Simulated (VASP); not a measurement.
Input of a VASP 6.6.1 run:

The input INCAR:

```
SYSTEM = SrSn2As2
PREC     = Accurate       ! precision mode
ENCUT    = 520            ! plane-wave cutoff, eV
EDIFF    = 1E-6           ! SCF threshold, eV
ISMEAR   = 0              ! smearing method
SIGMA    = 0.01           ! smearing width, eV
LREAL    = .False.        ! projectors in reciprocal space
LASPH    = .True.         ! aspherical terms in the spheres
NELM     = 60             ! most SCF steps
ALGO     = Normal         ! electronic algorithm
ISIF     = 2              ! what is computed and relaxed
LWAVE    = .False.        ! write WAVECAR
LCHARG   = .False.        ! write CHGCAR
GGA      = PS             ! functional
NBANDS   = 32             ! bands
```

The input KPOINTS:

```
regular mesh
0
Gamma
  5 5 5
  0 0 0
```

POSCAR

```
SrSn2As2
1.0
    2.1020000000      1.2135900000      8.9086670000
   -2.1020000000      1.2135900000      8.9086670000
    0.0000000000     -2.4271810000      8.9086670000
Sr Sn As
1 2 2
Direct
    0.0000000000      0.0000000000      0.0000000000
    0.2086000000      0.2086000000      0.2086000000
    0.7914000000      0.7914000000      0.7914000000
    0.4073600000      0.4073600000      0.4073600000
    0.5926400000      0.5926400000      0.5926400000
```

Potentials or basis: VASP PAW PBE potentials, release 64 (Sr_sv, Sn_d, As).

Command:

```bash
$ cat potpaw_PBE.64/Sr_sv/POTCAR potpaw_PBE.64/Sn_d/POTCAR potpaw_PBE.64/As/POTCAR > POTCAR
$ mpirun -np 1 vasp_std > vasp.out
```

(1) Predict the band gap on the k mesh.

(2) Predict the largest force.

## Answers

(1) 0.08 eV, indirect (least direct gap 0.15 eV).

(2) 0.047 eV/Å.

Caveat: the PAW data sets were made with another functional, which shifts forces and pressure a little; spin-orbit coupling is left out, which moves the levels of the heavy elements.

The PBEsol single point behind this (5 atoms in its input) took 5.6 min on one MPI rank of AMD EPYC 7R13 (Zen 3). The host was shared with other jobs.
